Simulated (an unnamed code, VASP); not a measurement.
# Cross-check of BaF2 (Fm-3m) between VASP and the unnamed code

Wanted: the spread between two codes on one cell, functional and k mesh. The cell is taken from a series of runs on this material, whose earlier steps may have relaxed, scaled, displaced or heated it; both programs get it as it stands.

Program: the unnamed code. Level of theory: plane waves, with VASP 6.6.1 beside it; HSE06. Results are calculated unless marked as measured.

## 1. The starting structure

It takes space group Fm-3m (No. 225, cubic). The conventional cell has a = 6.245 Å, b = 6.245 Å, c = 6.245 Å, α = 90.00°, β = 90.00°, γ = 90.00°. Nearest to Ba lie 8 F at 2.70 Å. Nearest to F lie 4 Ba at 2.70 Å. Farther neighbours and most contacts between anions are not listed.

## 2. The unnamed code: single point, HSE06

The unnamed code runs on its default PAW (the set named soft_2) files.

With cell and atoms fixed, the geometry can't cause a difference; cores, projectors, grids and the points listed under the comparison can.

Input file input.yaml:

```yaml
crystal:
  lattice:
    - [0.0, 3.122370796667, 3.122370796667]
    - [3.122370796667, 0.0, 3.122370796667]
    - [3.122370796, 3.122370796, 0.0]
  atoms:
    - { symbol: Ba, position: [0.0, 0.0, 0.0] }
    - { symbol: F, position: [0.25, 0.25, 0.25] }
    - { symbol: F, position: [0.75, 0.75, 0.75] }
basis:
  ecutwfc: 420.0
  ecutrho_ratio: 4
  xc_grid: 2
  fft_grid_basis: typed
  precision: f64
kpoints:
  mp_grid: { grid: [3, 3, 5] }
  band_path: { path: [VBM, CBM], npoints: 1 }
hamiltonian:
  xc: hse06
  pseudopotentials: { kind: paw }
scf:
  max_iter: 60
  occupations: { method: fermi_dirac, width: 0.01 }
output:
  forces: true
checkpoint:
  write: "../host.hyb.run"
  compress: false
  write_wavefunctions: true
  write_every: 100000
```

The run is started by

```
$ dft run input.yaml --threads 32 --pin off --max-ram 131891MiB --backend cuda --events-out ev --progress --plain --runs-dir out
```

Numbers of over 12 decimals in the logs are rounded to 6 here.

The log of the run:

```text
Warning: crystal.symmetry: narrowed to the stabiliser of the k-point mesh — unitary ops 48 → 4; excluded 44 operations that carry a point of the 3×3×5 mesh (shift [0, 0, 0]) off the mesh (the run samples exactly the mesh kpoints.mp_grid names, as under crystal.symmetry.detect: false, and its converged state has the mesh's symmetry, not the crystal's; ε∞, the Born charges and the force constants of a linear response (
Engine: dft, aarch64-unknown-linux-gnu
Pseudopotentials: kind: paw
Pseudopotential: Ba, paw, valence charge 10, recommended cutoff 420 eV (normal), Ba.paw
Pseudopotential: F, paw, valence charge 7, recommended cutoff 420 eV (normal), F.paw
Functional definition: HSE06
  parameter a = 0.25
  parameter omega = 0.11/bohr
  exchange = pbe_x - a*pbe_x_sr(omega) + a*exact_x_sr(omega)
  correlation = pbe_c
[...]
Crystal: 3 atoms, lattice volume = 60.881 Å³
Basis set: ecut = 420 eV, 1243 PW (Γ), exchange–correlation on 60×60×60 points (8 copies of the dense FFT grid, shifted against one another)
Bands: 16, of which v1, the nominal top of the filled ones, is band 12 counted from 1 (11 counted from 0)
Symmetry: 4 space group operations
k-points: 16 of 45
Non-local potential: Ba, projectors of the file, l = 0: 3, l = 1: 2, l = 2: 2, l = 3: 2
Non-local potential: F, projectors of the file, l = 0: 2, l = 1: 2, l = 2: 1
PAW form: soft (Blöchl's): semilocal exchange-correlation on the pseudo side does not see the compensation charge
PAW frozen core: Ba, regenerated for the run's functional, and the local potential with it (the file was generated under x = pbe(κ = 0.804, μ = 0.219515), c = pbe(β = 0.066725))
PAW frozen core: F, regenerated for the run's functional, and the local potential with it (the file was generated under x = pbe(κ = 0.804, μ = 0.219515), c = pbe(β = 0.066725))
PAW one-centre angular grid: Ba, 194 points (default); XC on 64 Gauss nodes
PAW one-centre angular grid: F, 110 points (default); XC on 64 Gauss nodes
Initial density: superposition of atomic densities (neutral atoms: chi_scale 0, normalization atom), corrected by the library's trained network
Initial wavefunctions: pseudopotential atomic-orbital guess
[...]
Functional: x = pbe(κ = 0.804, μ = 0.219515), c = pbe(β = 0.066725), warm-up for x = pbe(κ = 0.804, μ = 0.219515) + 0.25 (exact − pbe) at short range (hse, ω = 0.207870 Å⁻¹), c = pbe(β = 0.066725); HSE06 as pw.x's `hse` composes it (authors' and Libxc's form: `xc: wpbeh`)
SCF iter   1: F=—  HF=-7572.408182 eV  |Δ(HF+E_count)|=         —  Δρ=5.13e-4  dr2=9.14e-5  Hψ=2048
preconditioner: auto → none  [insulator: Δε(μ)=6.753 eV  Ē_g=16.641 eV  σ=0.010 eV  W_gap=1.00  n_scr=14 (ndim 8)  ℏωp=23.3 eV  f_vac=0.138  D(μ)=0.00/eV (n_scr^D=0)]
SCF iter   2: F=-7572.408981 eV  HF=-7572.408851 eV  |Δ(HF+E_count)|=   6.68e-4  Δρ=3.45e-4  dr2=3.73e-5  Hψ=1211
SCF 1 stopped early in 2 iterations: F = -7572.408981 eV  dr2 = 3.73e-5
  greatest PAW one-centre occupation: 0.955 electrons in one spin orbital (limit 2), on the Ba atom at site 0 (counted from 0), in its partial waves of l = 0
[...]
Exchange kernel: α = 0.2500, screened, ω = 0.2079 Å⁻¹, Wigner–Seitz truncation, v(0) = 1009.8650 eV·Å³, q-mesh 3×3×5, nearest image of the exchange supercell L = 13.25 Å, pair-density grid 18×18×18, without the augmentation charges, whose exchange is taken in its separable form by FFT convolution over the k-point mesh (sized by the pseudopotential files, 25×25×25 at the most), smooth part of the exact exchange by den
Frozen-core exchange: fock
SCF iter   1: F=—  HF=-7576.964887 eV  |Δ(HF+E_count)|=         —  Δρ=8.39e-3  dr2=5.70e-2  Hψ=1532
preconditioner: auto → none  [insulator: Δε(μ)=8.867 eV  Ē_g=19.171 eV  σ=0.010 eV  W_gap=1.00  n_scr=14 (ndim 8)  ℏωp=23.3 eV  f_vac=0.138  D(μ)=0.00/eV (n_scr^D=0)]
SCF iter   2: F=—  HF=-7576.949210 eV  |Δ(HF+E_count)|=   1.57e-2  Δρ=6.53e-3  dr2=8.97e-3  Hψ=1281
[...]
SCF iter   5: F=—  HF=-7576.952772 eV  |Δ(HF+E_count)|=   1.06e-4  Δρ=8.42e-5  dr2=5.03e-5  Hψ=1536
eigensolver tolerance schedule calibrated: the retry pair's looser diagonalisation under-reported the residual by θ = 0.73 (0.29/decade); ethr = c·dr2/N_el runs at the constant in force after the calibration composes with the one it found (an armed cap, an earlier calibration), c = 1.2e-2
SCF iter   6: F=—  HF=-7576.953311 eV  |Δ(HF+E_count)|=   5.39e-4  Δρ=7.01e-4  dr2=1.96e-4  Hψ=1326
SCF iter   7: F=-7576.953246 eV  HF=-7576.953247 eV  |Δ(HF+E_count)|=   6.37e-5  Δρ=5.26e-5  dr2=1.83e-6  Hψ=1143
SCF 2 stopped early in 7 iterations: F = -7576.953246 eV  dr2 = 1.83e-6
  Residual-converged pass: ⟨swp⟩=3.4  Hψ=676  notcnv=0  max |occ|·‖R‖ = 6.5e-6 eV (tolerance 6.7e-6 eV)  dr2=1.81e-6  dr2_onsite=1.45e-7  max |Δocc| = 0.0e0
hybrid outer 1: dexx = +8.246e-3 eV, tail = 1.81e-5 eV
[...]
Exchange kernel: α = 0.2500, screened, ω = 0.2079 Å⁻¹, Wigner–Seitz truncation, v(0) = 1009.8650 eV·Å³, q-mesh 3×3×5, nearest image of the exchange supercell L = 13.25 Å, pair-density grid 18×18×18, without the augmentation charges, whose exchange is taken in its separable form by FFT convolution over the k-point mesh (sized by the pseudopotential files, 25×25×25 at the most), smooth part of the exact exchange by den
Frozen-core exchange: fock
SCF iter   1: F=—  HF=-7576.953318 eV  |Δ(HF+E_count)|=         —  Δρ=5.66e-5  dr2=1.61e-6  Hψ=589
[...]
SCF iter   2: F=—  HF=-7576.953318 eV  |Δ(HF+E_count)|=   7.31e-8  Δρ=3.06e-5  dr2=4.49e-7  Hψ=1013
SCF iter   3: F=—  HF=-7576.953318 eV  |Δ(HF+E_count)|=   2.68e-7  Δρ=5.38e-5  dr2=1.20e-6  Hψ=917  recentre
SCF iter   4: F=—  HF=-7576.953318 eV  |Δ(HF+E_count)|=   3.42e-7  Δρ=4.18e-6  dr2=1.74e-8  Hψ=828
SCF iter   5: F=—  HF=-7576.953318 eV  |Δ(HF+E_count)|=   1.04e-7  Δρ=4.30e-6  dr2=6.39e-9  Hψ=1096
SCF iter   6: F=-7576.953318 eV  HF=-7576.953318 eV  |Δ(HF+E_count)|=   2.08e-9  Δρ=1.05e-6  dr2=4.00e-10  Hψ=752
SCF 3 converged in 6 iterations: F = -7576.953318 eV  dr2 = 4.00e-10
  Residual-converged pass: ⟨swp⟩=3.1  Hψ=563  notcnv=0  max |occ|·‖R‖ = 5.3e-7 eV (tolerance 5.4e-7 eV)  dr2=3.96e-10  dr2_onsite=3.86e-11  max |Δocc| = 0.0e0
hybrid outer 2: dexx = +1.609e-7 eV, tail = 5.01e-9 eV, Δε = 2.14e-3 eV (about 4.92e-5 eV left of the loop's levels), ΔF = 1.10e-4 eV/Å (tail 8.59e-5)
[...]
NSCF: frozen V_eff on 68 k-points, pencils in batches of 32, up to order 72
[...]
NSCF: frozen V_eff on 68 k-points, pencils in batches of 32, up to order 72
[...]
NSCF: frozen V_eff on 68 k-points, pencils in batches of 32, up to order 72
[...]
NSCF: frozen V_eff on 68 k-points, pencils in batches of 32, up to order 72
[...]
NSCF: frozen V_eff on 68 k-points, pencils in batches of 32, up to order 72
[...]
NSCF: frozen V_eff on 29 k-points, pencils in batches of 32, up to order 72
[...]
NSCF: frozen V_eff on 5 k-points
[...]
NSCF: frozen V_eff on 50 k-points, pencils in batches of 32, up to order 72
[...]
NSCF: frozen V_eff on 37 k-points, pencils in batches of 32, up to order 72
[...]
NSCF: frozen V_eff on 61 k-points, pencils in batches of 32, up to order 72
[...]
NSCF: frozen V_eff on 31 k-points, pencils in batches of 32, up to order 72
[...]
NSCF: frozen V_eff on 15 k-points, pencils in batches of 32, up to order 72
[...]
NSCF: frozen V_eff on 45 k-points, pencils in batches of 32, up to order 72
[...]
NSCF: frozen V_eff on 2 k-points
hybrid SCF converged: 2 outer / 13 inner (+2 warm-up), last move |dexx| = 1.61e-7 eV, tail = 5.01e-9 eV
Stability not checked: this state was not tested for a lower state beside it, because the functional holds exact exchange (a hybrid, or Hartree-Fock), whose exchange loop this test does not read (fock_operator; see scf.lower_state_search)
Free energy (F): -7576.953318 eV
Frozen-core exchange: fock
Harris-Foulkes:  -7576.953318 eV  (|F-HF|=3.57e-10)
Internal energy: -7576.953318 eV  (E = F + TS)
E sigma→0 (E₀):  -7576.953318 eV
Fermi energy:    5.713242 eV
--- Per-component energies (eV) ---
  E_band       = -151.151764
  E_kinetic    = 587.091134
  E_local      = -1569.238028  (includes V_loc(G=0)·N_el)
  E_nonlocal   = 200.321431
  E_hartree    = 595.508579
  E_xc         = -264.690440
  E_vxc        = -273.597132  (∫ρ·V_xc dr)
  E_exx        = -72.467067  (= α·E_x^exact, valence–valence)
  E_paw        = -5624.619911  (= ΣΔE_a)
  E_vpaw       = -141.817403  (= ΣTr[D̂ρ^β])
  E_aug_tail   = 0.004104  (compensation charges beyond the density's cutoff)
  E_ewald      = -1428.654497
  E_core_change = -0.208623  (= ΣΔE_core)
  E_smearing   = -0.000000  (= −TS)
  E_closure    = 0.000000  (closes the sum)
  Σ components = -7576.953318   (vs F -7576.953318, Δ=0.00e0)
--- Forces (eV/Å), atoms counted from 1 ---
  atom   1  Ba     0.00000000    -0.00000000     0.00000000
  atom   2  F     -0.00022387    -0.00022387     0.00022516
  atom   3  F      0.00022387     0.00022387    -0.00022516
  max |Σ_I F_I| component: 2.71e-20 eV/Å
--- Band table (eV; the first three rows and the last of 16) ---
  k-point 0: bands = [... 8 lower, -0.0883, 1.2982, 1.2982, 1.2985, 10.0479, 12.6767]
  k-point 1: bands = [... 8 lower, 0.2959, 1.0699, 1.2587, 1.2587, 10.8522, 12.6384]
  k-point 2: bands = [... 8 lower, 0.7594, 0.9296, 1.2211, 1.2211, 12.1161, 12.6359]
  k-point 15: bands = [... 8 lower, 0.7472, 1.0712, 1.1088, 1.2923, 11.0526, 13.0283]
  guard bands above this table: 2 of the run's 16 bands. The solve was not asked for them (output.publish_guard_bands: true or output.eigenvalues: true publishes all)
```

It took 42 s on 1 × NVIDIA GB200 with 32 threads of Arm Neoverse V2, shared host; peak memory 1.4 GiB.

In the SCF lines HF is the Harris–Foulkes energy and dr2 the Hartree energy of the density residual, in eV; the loop may stop once dr2 is under the threshold and the program's other checks hold. Hψ counts applications of the Hamiltonian.

## 3. VASP: single point, HSE06

The same cell, functional, mesh and smearing now go to VASP, with its own data sets.

Lines of VASP's logs that name or quote its potential files are left out.

The run reads the wave functions of an earlier VASP run, which isn't shown here.

Input file INCAR:

```
SYSTEM = BaF2
PREC = Accurate
ENCUT = 520
EDIFF = 1E-06
NELM = 100
ISMEAR = -1
SIGMA = 0.01
LREAL = .FALSE.
ALGO = Normal
LHFCALC = .TRUE.
AEXX = 0.25
GGA = PE
HFSCREEN = 0.208
LASPH = .TRUE.
NBANDS = 18
PRECFOCK = Fast
LORBIT = 11
LWAVE = .FALSE.
LCHARG = .FALSE.
KPAR = 4
NCORE = 2
ISIF = 2
```

Input file POSCAR:

```
BaF2
1.0
    0.0000000000      3.1223707967      3.1223707967
    3.1223707967      0.0000000000      3.1223707967
    3.1223707960      3.1223707960      0.0000000000
Ba F
1 2
Direct
    0.0000000000      0.0000000000      0.0000000000
    0.2500000000      0.2500000000      0.2500000000
    0.7500000000      0.7500000000      0.7500000000
```

Input file KPOINTS:

```
Automatic mesh
0
Gamma
3 3 5
0 0 0
```

The projector-augmented-wave data sets are Ba_sv and F (PBE family, release 64).

The run is started by

```
$ mpirun -np 8 vasp_std
```

The log of the run:

```text
[banner, memory and clock lines left out]
running    8 mpi-ranks, on    1 nodes
 distrk:  each k-point on    2 cores,    4 groups
 distr:  one band on    2 cores,    1 groups

 POSCAR found type information on POSCAR BaF
 POSCAR found :  2 types and       3 ions
 LDA part: xc-table for (Slater+PW92), standard interpolation
|                                                                             |
|           W    W    AA    RRRRR   N    N  II  N    N   GGGG   !!!           |
|           W    W   A  A   R    R  NN   N  II  NN   N  G    G  !!!           |
|           W    W  A    A  R    R  N N  N  II  N N  N  G       !!!           |
|           W WW W  AAAAAA  RRRRR   N  N N  II  N  N N  G  GGG   !            |
|           WW  WW  A    A  R   R   N   NN  II  N   NN  G    G                |
|           W    W  A    A  R    R  N    N  II  N    N   GGGG   !!!           |
|                                                                             |
|     Your reciprocal lattice and k-lattice belong to different lattice       |
|     classes:                                                                |
|                                                                             |
|        The reciprocal lattice is body-centered cubic,                       |
|        whereas your k-lattice is base-centered monoclinic.                  |
|                                                                             |
|     Results are often still useful ...                                      |
|                                                                             |

 found WAVECAR, reading the header
 POSCAR, INCAR and KPOINTS ok, starting setup
 FFT: planning ... GRIDC
 FFT: planning ... GRID_SOFT
 FFT: planning ... GRID
 reading WAVECAR
 the WAVECAR file was read successfully
 initial charge from wavefunction
 entering main loop
       N       E                     dE             d eps       ncg     rms          rms(c)
DAV:   1    -0.203911474655E+02   -0.20391E+02   -0.43367E-01   600   0.634E+00    0.646E-01
DAV:   2    -0.203832427747E+02    0.79047E-02   -0.54348E-02   676   0.202E+00    0.340E-01
DAV:   3    -0.203818264589E+02    0.14163E-02   -0.95707E-03   668   0.727E-01    0.269E-01
DAV:   4    -0.203814150055E+02    0.41145E-03   -0.51782E-04   774   0.194E-01    0.153E-01
DAV:   5    -0.203812037365E+02    0.21127E-03   -0.24842E-04   674   0.144E-01    0.726E-02
DAV:   6    -0.203811491879E+02    0.54549E-04   -0.32958E-05   678   0.613E-02    0.402E-02
DAV:   7    -0.203811302610E+02    0.18927E-04   -0.10721E-05   748   0.310E-02    0.247E-02
DAV:   8    -0.203811254831E+02    0.47779E-05   -0.40423E-06   620   0.192E-02    0.151E-02
DAV:   9    -0.203811244600E+02    0.10230E-05   -0.10992E-06   468   0.114E-02    0.890E-03
DAV:  10    -0.203811244140E+02    0.46091E-07   -0.47782E-07   446   0.756E-03
   1 F= -.20381124E+02 E0= -.20381124E+02  d E =-.487266E-15
```

Parts of OUTCAR (step 3):

```text
ion  position               nearest neighbor table
   1  0.000  0.000  0.000-   3 2.70   2 2.70   3 2.70   2 2.70   3 2.70   3 2.70   2 2.70   2 2.70

  LATTYP: Found a face centered cubic cell.
 ALAT       =     6.2447415934

 Subroutine GETGRP returns: Found 48 space group operations
 (whereof 48 operations were pure point group operations)

The static configuration has the point symmetry O_h .

 Found     16 irreducible k-points:

   k-points           NKPTS =     16   k-points in BZ     NKDIM =     45   number of bands    NBANDS=     18

   dimension x,y,z NGX =    36 NGY =   36 NGZ =   36
   dimension x,y,z NGXF=    72 NGYF=   72 NGZF=   72

   ENCUT  =  520.0 eV  38.22 Ry    6.18 a.u.   8.21  8.21  8.21*2*pi/ulx,y,z

   NELECT =      24.0000    total number of electrons

 k-points in reciprocal lattice and weights: Automatic mesh
   0.00000000  0.00000000  0.00000000       0.022
   0.33333333  0.00000000  0.00000000       0.089
   0.33333333  0.33333333  0.00000000       0.044
  -0.33333333  0.33333333  0.00000000       0.044
   0.00000000  0.00000000  0.20000000       0.044
   0.33333333  0.00000000  0.20000000       0.089
  -0.33333333  0.00000000  0.20000000       0.089
   0.33333333  0.33333333  0.20000000       0.044
  -0.33333333  0.33333333  0.20000000       0.089
[...]
-0.33333333  0.33333333  0.40000000       0.089
  -0.33333333 -0.33333333  0.40000000       0.044

  exchange ACFDT corr.  =         0.00000000  see jH, gK, PRB 81, 115126

 average (electrostatic) potential at core
       1 -33.7621       2 -70.2974       3 -70.2974

 E-fermi :  -3.4114

 k-point     1 :       0.0000    0.0000    0.0000
  band No.  band energies     occupation
    ...
      8      -5.2030      2.00000
      9      -5.2029      2.00000
     10      -3.7866      2.00000
     11      -3.7864      2.00000
     12      -3.7861      2.00000
     13       4.8847      0.00000
     14       7.5017      0.00000
     15       7.5017      0.00000
     16       9.7646      0.00000
     17       9.7646      0.00000
    ...

 k-point     2 :       0.3333    0.0000    0.0000
  band No.  band energies     occupation
    ...
      8      -4.8808      2.00000
      9      -4.3619      2.00000
     10      -4.2498      2.00000
     11      -3.8656      2.00000
     12      -3.8653      2.00000
     13       6.6034      0.00000
     14       7.4667      0.00000
     15       7.4668      0.00000
     16       8.7149      0.00000
     17       9.8810      0.00000
    ...

 k-point     3 :       0.3333    0.3333    0.0000
  band No.  band energies     occupation
    ...
      8      -4.5316      2.00000
      9      -4.5314      2.00000
     10      -4.2284      2.00000
     11      -3.7827      2.00000
     12      -3.7823      2.00000
     13       5.7830      0.00000
     14       7.9360      0.00000
     15       8.5285      0.00000
     16       8.5485      0.00000
     17      10.1463      0.00000
    ...

  Total       -0.0349407     -0.0349407     -0.0349407      0.0000000     -0.0000000     -0.0000000
  in kB       -0.9195149     -0.9195149     -0.9195149      0.0000000     -0.0000000     -0.0000000
  external PRESSURE =      -0.9195149 kB  Pullay stress =       0.0000000 kB

  energy-cutoff  :      520.00
  volume of cell :       60.88
      direct lattice vectors                 reciprocal lattice vectors
     0.000000000  3.122370797  3.122370797    -0.160134729  0.160134729  0.160134729
     3.122370797  0.000000000  3.122370797     0.160134729 -0.160134729  0.160134729
     3.122370796  3.122370796  0.000000000     0.160134729  0.160134729 -0.160134729

 POSITION                                       TOTAL-FORCE (eV/Angst)
 -----------------------------------------------------------------------------------
      0.00000      0.00000      0.00000         0.000000     -0.000000     -0.000000
      1.56119      1.56119      1.56119         0.000000      0.000000      0.000000
      4.68356      4.68356      4.68356        -0.000000      0.000000     -0.000000
 -----------------------------------------------------------------------------------
    total drift:                               -0.000000      0.000000      0.000000

  FREE ENERGIE OF THE ION-ELECTRON SYSTEM (eV)
  ---------------------------------------------------
  free  energy   TOTEN  =       -20.3811244140 eV

  energy  without entropy=      -20.3811244140  energy(sigma->0) =      -20.38112441

 total charge
# of ion       s       p       d       tot
------------------------------------------
    1        1.994   5.653   0.188   7.836
    2        1.742   4.396   0.000   6.138
    3        1.742   4.396   0.000   6.138
--------------------------------------------------
tot          5.478  14.444   0.188  20.111

[... 3 further parts left out ...]
```

The k-mesh is coarse for exact exchange; levels may shift by about 0.1 eV on a finer one. Harder data sets than Ba_sv exist (the GW ones), and pressures, volumes and forces can shift noticeably with them.

## 4. Side by side

Known differences besides the potentials themselves: exact exchange at q = 0 is treated differently, which shows on coarse meshes; VASP keeps PBE cores, the unnamed code makes them for the functional; the cutoff is 420 eV in the unnamed code and 520 eV in VASP; VASP takes a coarser grid for exact exchange (PRECFOCK = Fast). Total energies have different zeros and are not compared.

The two programs side by side:

```tsv
quantity	unnamed code	VASP	difference
gap on the k mesh (eV)	8.685	8.622	+0.063
```

A gap on the mesh is an upper bound, since the band edges may lie between its points.

## 5. Results

```yaml
difference_in_gap_on_the_k_mesh_single_point_hse06: 0.063 eV
```

The difference in gap on the k mesh is 0.063 eV (single point, HSE06), within the 0.08 eV picked in this series as the mark of a large difference. Such differences can come from data sets, numerical settings and the points named under the comparisons, not from the functional's error against experiment.

[Lines on the potential files, build, host, timing and source positions are cut from VASP's logs without a mark.]

[Logs are printed without paths, hosts, clocks, repeated set-up lines and the standing remarks that a program may print on its own settings, such as how far it seeks lower states.]

[Hosts, paths, dates, database ids (printed as entryN), source tags and the programs' standing remarks are cut or masked in the printed files.]

[VASP runs that did not converge can be left out without a line of their own.]
